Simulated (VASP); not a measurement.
# Ca3Be (Pm-3m) in VASP: single point with PBEsol

Aim: the single point of Ca3Be with PBEsol.

All numbers are computed with VASP 6.6.1; they aren't measurements. Logs are shortened: lines on timing, memory, paths and dates and some standing lists are left out, and cuts for length are marked.

### Step 1. The cell of the first run

It takes space group Pm-3m (No. 221, cubic). Conventional cell: a = 5.194 Å, b = 5.194 Å, c = 5.194 Å, α = 90.00°, β = 90.00°, γ = 90.00°. Ca (site symmetry 4/mmm) has 8 Ca at 3.67 Å and 4 Be at 3.67 Å within 4.8 Å. Within 4.8 Å of Be (site symmetry m-3m) lie 12 Ca at 3.67 Å.

### Step 2. Single point, PBEsol (Mg replaced by Be, lengths x 0.960, strained)

The input, INCAR:

```
SYSTEM = Ca3Be
ALGO = Fast ; EDIFF = 1E-6
ENCUT = 520 ; GGA = PS
ISIF = 2 ; ISMEAR = 0
LASPH = .TRUE. ; LCHARG = .FALSE.
LREAL = .FALSE. ; LWAVE = .FALSE.
NBANDS = 24 ; NELM = 60
PREC = Accurate ; SIGMA = 0.1
```

The input, KPOINTS:

```
k-points
0
G
  8 8 8
  0 0 0
```

The input, POSCAR:

```
Ca3Be
1.0
    5.1935180243      0.0000000000      0.0000000000
    0.0000000000      5.1935180243      0.0000000000
    0.0000000000      0.0000000000      5.1935180243
Ca Be
3 1
Direct
    0.5000000000      0.5000000000      0.0000000000
    0.5000000000      0.0000000000      0.5000000000
    0.0000000000      0.5000000000      0.5000000000
    0.0000000000      0.0000000000      0.0000000000
```

Potentials or basis: VASP PAW PBE potentials, release 64 (Ca_sv, Be).

On the command line:

```console
$ cat potpaw_PBE.64/Ca_sv/POTCAR potpaw_PBE.64/Be/POTCAR > POTCAR
$ mpirun -np 1 vasp_std > vasp.out
```

OUTCAR:

```text
SYSTEM = Ca3Be
   EDIFF = 1E-6
   ENCUT = 520
   GGA = PS
   ISIF = 2
   ISMEAR = 0
   LASPH = .TRUE.
   LREAL = .FALSE.
   NELM = 60
   PREC = Accurate

 ion  position               nearest neighbor table
   1  0.500  0.500  0.000-
   2  0.500  0.000  0.500-
   3  0.000  0.500  0.500-
   4  0.000  0.000  0.000-

  LATTYP: Found a simple cubic cell.
 ALAT       =     5.1935180243

  Lattice vectors:

 A1 = (   5.1935180243,   0.0000000000,   0.0000000000)
 A2 = (   0.0000000000,   5.1935180243,   0.0000000000)
 A3 = (   0.0000000000,   0.0000000000,   5.1935180243)

Analysis of symmetry for initial positions (statically):
=====================================================================
 Subroutine PRICEL returns:
 Original cell was already a primitive cell.

 Routine SETGRP: Setting up the symmetry group for a
 simple cubic supercell.

 Subroutine GETGRP returns: Found 48 space group operations
 (whereof 48 operations were pure point group operations)
 out of a pool of 48 trial point group operations.

The static configuration has the point symmetry O_h .

Analysis of symmetry for dynamics (positions and initial velocities):
=====================================================================
 Subroutine PRICEL returns:
 Original cell was already a primitive cell.

 Routine SETGRP: Setting up the symmetry group for a
 simple cubic supercell.

 Subroutine GETGRP returns: Found 48 space group operations
 (whereof 48 operations were pure point group operations)
 out of a pool of 48 trial point group operations.

The dynamic configuration has the point symmetry O_h .

 Subroutine INISYM returns: Found 48 space group operations
 (whereof 48 operations are pure point group operations),
 and found     1 'primitive' translations

----------------------------------------------------------------------------------------

                                     Primitive cell

  volume of cell :     140.0828

  direct lattice vectors                    reciprocal lattice vectors
     5.193518024  0.000000000  0.000000000     0.192547710  0.000000000  0.000000000
     0.000000000  5.193518024  0.000000000     0.000000000  0.192547710  0.000000000
     0.000000000  0.000000000  5.193518024     0.000000000  0.000000000  0.192547710
[... 80 lines left out ...]
   ISTART =      0    job   : 0-new  1-cont  2-samecut
   ICHARG =      2    charge: 1-file 2-atom 10-const
   ISPIN  =      1    spin polarized calculation?
   LNONCOLLINEAR =      F non collinear calculations
   LSORBIT =      F    spin-orbit coupling
   LASPH  =      T    aspherical Exc in radial PAW
   ENCUT  =  520.0 eV  38.22 Ry    6.18 a.u.   9.66  9.66  9.66*2*pi/ulx,y,z
   NELM   =     60;   NELMIN=  2; NELMDL= -5     # of ELM steps
   EDIFF  = 0.1E-05   stopping-criterion for ELM
   LREAL  =      F    real-space projection
   EDIFFG = 0.1E-04   stopping-criterion for IOM
   NSW    =      0    number of steps for IOM
   IBRION =     -1    ionic relax: 0-MD 1-quasi-New 2-CG
   NFREE  =      0    steps in history (QN), initial steepest desc. (CG)
   ISIF   =      2    stress and relaxation
   ISYM   =      2    0-nonsym 1-usesym 2-fastsym
   POTIM  = 0.5000    time-step for ionic-motion
   TEBEG  =    0.0;   TEEND  =   0.0 temperature during run
   PSTRESS=    0.0 pullay stress
   NELECT =      32.0000    total number of electrons
   NUPDOWN=      -1.0000    fix difference up-down
   EMIN   =  10.00;   EMAX   =-10.00  energy-range for DOS
   EFERMI =   0.00;   METHOD = LEGACY
   ISMEAR =     0;   SIGMA  =   0.10  broadening in eV -4-tet -1-fermi 0-gaus
   EFERMI_NEDOS =   21; number of points for ismear=-14 and -15
   IALGO  =     68    algorithm
   IMIX   =      4    mixing-type and parameters
     AMIX     =   0.40;   BMIX     =  1.00
     AMIX_MAG =   1.60;   BMIX_MAG =  1.00
  volume/ion in A,a.u.               =      35.02       236.33
  Fermi-wavevector in a.u.,A,eV,Ry     =   1.000760  1.891162 13.626509  1.001520
  Thomas-Fermi vector in A             =   2.133137
   LORBIT       =      0    0 simple, 1 ext, 2 COOP (PROOUT), +10 PAW based schemes
   GGA     = PS    functional components
   LHFCALC =     F    Hartree Fock is set to
   AEXX    =    0.0000 exact exchange contribution
   IVDW    =     0    specifies the selected vdW correction
   LEPSILON=     F    determine dielectric tensor
   LRPA    =     F    only Hartree local field effects (RPA)
 non-spin polarized calculation
 RMM-DIIS sequential band-by-band and
 Gauss-broadening in eV      SIGMA  =   0.10
  energy-cutoff  :      520.00
  volume of cell :      140.08
 maximum number of plane-waves:      3840
 NGX is ok and might be reduce to    40
   NGX = 19   NGY = 19   NGZ = 19

 number of electron      32.0000015 magnetization

 Free energy of the ion-electron system (eV)
  ---------------------------------------------------
  ext. energy  EPLUGINS =         0.00000000
  ---------------------------------------------------
  free energy    TOTEN  =        -8.66814978 eV

  energy without entropy =       -8.64072969  energy(sigma->0) =       -8.65443973

 E-fermi :   1.8020     XC(G=0):  -7.9639

 val. band max:        1.7986736136   @ k =   0.3750   0.3750   0.3750
 cond. band min:       1.8059812970   @ k =   0.3750   0.2500   0.2500
 fundamental gap:      0.0073076834
 Fermi energy:         1.8019654823

 k-point     1 :       0.0000    0.0000    0.0000
  band No.  band energies     occupation
      1     -39.8724      2.00000
      2     -39.8409      2.00000
      3     -39.8409      2.00000
      4     -21.0177      2.00000
      5     -21.0177      2.00000
      6     -21.0177      2.00000
[... 637 lines left out ...]
     23       4.5154      0.00000
     24       4.6740      0.00000

 [... further k-points ...]
[... 5 lines left out ...]
  --------------------------------------------------------------------------------------
  -------------------------------------------------------------------------------------
  Total       -2.5499223     -2.5499223     -2.5499223     -0.0000000     -0.0000000      0.0000000
  in kB      -29.1643704    -29.1643704    -29.1643704     -0.0000000     -0.0000000      0.0000000
  external PRESSURE =     -29.1643704 kB  Pullay stress =       0.0000000 kB

 VOLUME and BASIS-vectors are now :
 -----------------------------------------------------------------------------
  energy-cutoff  :      520.00
  volume of cell :      140.08
      direct lattice vectors                 reciprocal lattice vectors
     5.193518024  0.000000000  0.000000000     0.192547710  0.000000000  0.000000000
     0.000000000  5.193518024  0.000000000     0.000000000  0.192547710  0.000000000
     0.000000000  0.000000000  5.193518024     0.000000000  0.000000000  0.192547710

 POSITION                                       TOTAL-FORCE (eV/Angst)
 -----------------------------------------------------------------------------------
      2.59676      2.59676      0.00000         0.000000      0.000000      0.000000
      2.59676      0.00000      2.59676         0.000000      0.000000      0.000000
      0.00000      2.59676      2.59676         0.000000      0.000000      0.000000
      0.00000      0.00000      0.00000         0.000000      0.000000      0.000000
 -----------------------------------------------------------------------------------
    total drift:                               -0.000000     -0.000000     -0.000000

  FREE ENERGIE OF THE ION-ELECTRON SYSTEM (eV)
  ---------------------------------------------------
  free  energy   TOTEN  =        -8.6681497761 eV

  energy  without entropy=       -8.6407296870  energy(sigma->0) =       -8.65443973
```

OSZICAR:

```text
N       E                     dE             d eps       ncg     rms          rms(c)
DAV:   1     0.279839780846E+03    0.27984E+03   -0.15428E+04  1680   0.120E+03
DAV:   2     0.858797542927E+01   -0.27125E+03   -0.26551E+03  1800   0.352E+02
DAV:   3    -0.737944318932E+01   -0.15967E+02   -0.15414E+02  3192   0.625E+01
DAV:   4    -0.866523481388E+01   -0.12858E+01   -0.12729E+01  2632   0.165E+01
DAV:   5    -0.871557791984E+01   -0.50343E-01   -0.50329E-01  2632   0.333E+00    0.452E+00
RMM:   6    -0.867913012096E+01    0.36448E-01   -0.45302E-02  2021   0.179E+00    0.277E+00
RMM:   7    -0.866594231871E+01    0.13188E-01   -0.90610E-02  2123   0.287E+00    0.178E-01
RMM:   8    -0.866679036133E+01   -0.84804E-03   -0.32044E-02  2369   0.919E-01    0.113E-01
RMM:   9    -0.866758474603E+01   -0.79438E-03   -0.10208E-02  2538   0.469E-01    0.100E-01
RMM:  10    -0.866792018537E+01   -0.33544E-03   -0.36290E-03  2613   0.224E-01    0.713E-02
RMM:  11    -0.866806517407E+01   -0.14499E-03   -0.16773E-03  2622   0.143E-01    0.390E-02
RMM:  12    -0.866811317404E+01   -0.48000E-04   -0.53642E-04  2755   0.699E-02    0.319E-02
RMM:  13    -0.866813775453E+01   -0.24580E-04   -0.26224E-04  2664   0.398E-02    0.335E-02
RMM:  14    -0.866814588256E+01   -0.81280E-05   -0.91274E-05  2436   0.568E-02    0.207E-02
RMM:  15    -0.866814631318E+01   -0.43061E-06   -0.47427E-05  2179   0.206E-02    0.132E-03
RMM:  16    -0.866814866040E+01   -0.23472E-05   -0.21266E-05  1957   0.113E-02    0.113E-03
RMM:  17    -0.866814918165E+01   -0.52125E-06   -0.12742E-05  1890   0.103E-02    0.421E-03
RMM:  18    -0.866814977608E+01   -0.59443E-06   -0.55655E-06  1644   0.587E-03
   1 F= -.86681498E+01 E0= -.86544397E+01  d E =-.274201E-01
```

stdout:

```text
POSCAR found type information on POSCAR CaBe
 POSCAR found :  2 types and       4 ions
 scaLAPACK will be used
 -----------------------------------------------------------------------------
|                                                                             |
|                                                                             |
|     You enforced a specific xc type in the INCAR file but a different       |
|     I HOPE YOU KNOW WHAT YOU ARE DOING!                                     |
|                                                                             |
 -----------------------------------------------------------------------------

 LDA part: xc-table for (Slater+PW92), standard interpolation
 POSCAR, INCAR and KPOINTS ok, starting setup
 FFT: planning ... GRIDC
 FFT: planning ... GRID_SOFT
 FFT: planning ... GRID
 WAVECAR not read
 entering main loop
```

It took 2.4 min on 1 thread of Intel Xeon Platinum 8259CL at 2.50GHz (Skylake/Cascade Lake), shared host; peak memory 0.3 GiB.

Results:

| Property | Result |
| --- | --- |
| Free energy | -8.6681 eV |
| Pressure | -2.9 GPa |
| Band gap on the k mesh | zero (bands 16 and 17 overlap by 0.87 eV) |

Levels at points of the mesh, in eV from the Fermi level:
```
           k point  band 12  band 13  band 14  band 15  band 16  band 17  band 18  band 19  band 20  band 21
(0.00, 0.00, 0.00)   -22.65    -4.49    -1.17     0.38     0.38     0.72     0.72     0.72     1.04     1.04
(0.50, 0.00, 0.00)   -22.66    -3.34    -2.76    -0.07     0.30     0.30     1.30     1.37     1.53     1.53
(0.50, 0.50, 0.00)   -22.65    -2.63    -1.60    -1.60    -1.14     0.36     1.14     1.50     1.50     1.94
(0.50, 0.50, 0.50)   -22.65    -2.45    -0.46    -0.46    -0.46    -0.39    -0.39    -0.39     0.16     2.45
```

Caveat: the cell differs from its parent crystal (Mg replaced by Be, lengths x 0.960, strained); the PAW data sets were made with another functional, which shifts forces and pressure a little.
